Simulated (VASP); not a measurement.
Input of a VASP 6.6.1 run:

File run.py:

```python
from ase.calculators.vasp import Vasp
from ase.filters import FrechetCellFilter
from ase.optimize import BFGS
from ase.spacegroup import crystal

atoms = crystal(
    ['Zr', 'Cu'],
    basis=[[0.5, 0.5, 0.5], [0.0, 0.0, 0.0]],
    spacegroup=221,
    setting=1,
    cellpar=[3.25266425, 3.25266425, 3.25266425, 90.0, 90.0, 90.0],
    primitive_cell=True,
)
calc = Vasp(
    directory='calc',
    xc='optb86b-vdw',
    pp='PBE',
    setups='recommended',
    pp_version='54',
    prec='Accurate',
    encut=600,
    ediff=1e-06,
    ismear=1,
    sigma=0.1,
    lreal=False,
    lasph=True,
    nelm=100,
    algo='Normal',
    isif=2,
    lwave=False,
    lcharg=False,
    lmaxmix=4,
    ldautype=1,
    ldauprint=1,
    ldau_luj={'Cu': {'L': 2, 'U': 1, 'J': 0.9}, 'Zr': {'L': 2, 'U': 1, 'J': 0.9}},
    kpts=[8, 8, 8],
    gamma=True,
)
atoms.calc = calc
opt = BFGS(FrechetCellFilter(atoms), trajectory='relax.traj')
converged = opt.run(fmax=0.02, steps=40)
print('converged:', converged)

print('energy (eV):', atoms.get_potential_energy())
print('free energy (eV):', atoms.get_potential_energy(force_consistent=True))
print('forces (eV/A):')
print(atoms.get_forces())
print('stress (eV/A^3, Voigt):', atoms.get_stress())
print('Fermi level (eV):', calc.get_fermi_level())
print('cell (A, degrees):', atoms.cell.cellpar())
print('volume (A^3):', atoms.get_volume())
print('scaled positions:')
print(atoms.get_scaled_positions())
```

Potentials or basis: VASP PAW PBE potentials, release 54 (Zr_sv, Cu).

Command:

```console
$ python run.py
```

**Question.** Predict the band gap on the k mesh.

**Answer.** None (metal or under the smearing width).

**Question.** Predict the space group after relaxing (to 0.05 Å).

**Answer.** Pm-3m (No. 221).

Step by step:
| step | energy change (eV) | largest force (eV/Å) | pressure (GPa) | volume (Å³) |
| --- | --- | --- | --- | --- |
| 1 | 0.0000 | 0.0000 | -0.38 | 34.41 |
| 2 | -0.0001 | 0.0000 | -0.28 | 34.38 |
| 3 | -0.0002 | 0.0000 | 0.09 | 34.30 |

Caveat: the PAW data sets were made with another functional, which shifts forces and pressure a little; U without spin polarisation on a metal has little footing; the U is typed as a test and isn't derived for this compound.

Cost: the optB86b-vdW+U cell relaxation behind this (2 atoms in its input) took 2.3 min (wall time) on one MPI rank of Intel Xeon 6975P-C (Granite Rapids). The host was shared with other jobs, which can slow a run.
